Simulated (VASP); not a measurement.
CaCl₂ (sg58): the band gap from VASP (plane waves, PAW) at several levels of theory. Gaps are without spin-orbit coupling. Each level names its cell: its own relaxed one, PBE's, or the starting one. A gap is the smallest over the k-mesh and a band path; hybrids may have named points in place of the path, and GW has the mesh alone.

```tsv
level	band gap (eV)	error against measurement (eV)
PBEsol (own cell)	5.34	-1.56
r2SCAN (own cell)	6.02	-0.88
```

Measured: 6.90 eV (as given by Andrés Aguado et al., Journal of the Physical Society of Japan (1999), arXiv:cond-mat/9901145).

The cell of the PBEsol (own cell) run:

```cif
data_Ca2Cl4
_chemical_formula_sum 'Ca2 Cl4'
_space_group_name_H-M_alt 'Pnnm'
_space_group_IT_number 58
_space_group_name_Hall '-P 2 2n'
_cell_length_a 6.21795
_cell_length_b 6.43907
_cell_length_c 4.12725
_cell_angle_alpha 90.000
_cell_angle_beta 90.000
_cell_angle_gamma 90.000
loop_
_atom_site_label
_atom_site_type_symbol
_atom_site_symmetry_multiplicity
_atom_site_Wyckoff_symbol
_atom_site_fract_x
_atom_site_fract_y
_atom_site_fract_z
_atom_site_occupancy
Ca1 Ca 2 a 0.00000 0.00000 0.00000 1
Cl1 Cl 4 g 0.27756 0.32773 0.00000 1
```

Only levels that ran to the end are used. Left out are those held back, those with too coarse a band path, GW runs whose mesh misses a band edge, hybrids' fits of cells that aren't cubic and levels without matching references; a question may draw on a part of the rest.

The compound is CaCl2 in the sg58 structure.
